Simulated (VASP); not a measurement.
Consider the following.

```
AlFe
1.0
    2.84852     0.00000     0.00000
    0.00000     2.84852     0.00000
    0.00000     0.00000     2.84852
Al Fe
1 1
Direct
  0.50000   0.50000   0.50000
  0.00000   0.00000   0.00000
```

The numbers are results of vdW-DF-cx, VASP's PBE PAW potentials (set 64) (plane waves; VASP 6.6.1), not measurements. Run with 520 eV cut-off, 13×13×13 Γ-centred mesh, first-order Methfessel-Paxton smearing of 0.10 eV, potentials Al Fe.

Question: Give the energy at these volumes per atom, relative to the lowest: 10.87, 11.21, 11.56, 11.91, 12.25 Å³.

Answer: 27.3, 6.4, 0.0, 5.9, 22.4 meV/atom. A third-order Birch-Murnaghan fit gives B0 = 190 GPa and B0′ = 4.3.

Measured: bulk modulus 152 GPa (computed value off by +24.9 %), as given by Yamada et al., (2019), arXiv:1910.09660; a 2.910 Å (computed value off by -2.1 %), as given by Yibo Liu et al., IUCrData (2023), doi:10.1107/s2414314623010659. The calculation is for a static lattice, while the measured bulk modulus, a hold thermal and zero-point effects, which are part of the difference.

The compound is FeAl in the CsCl type structure. It was relaxed first, which changed the volume by -6 %. The run is not spin-polarised, so no magnetic state was tried.
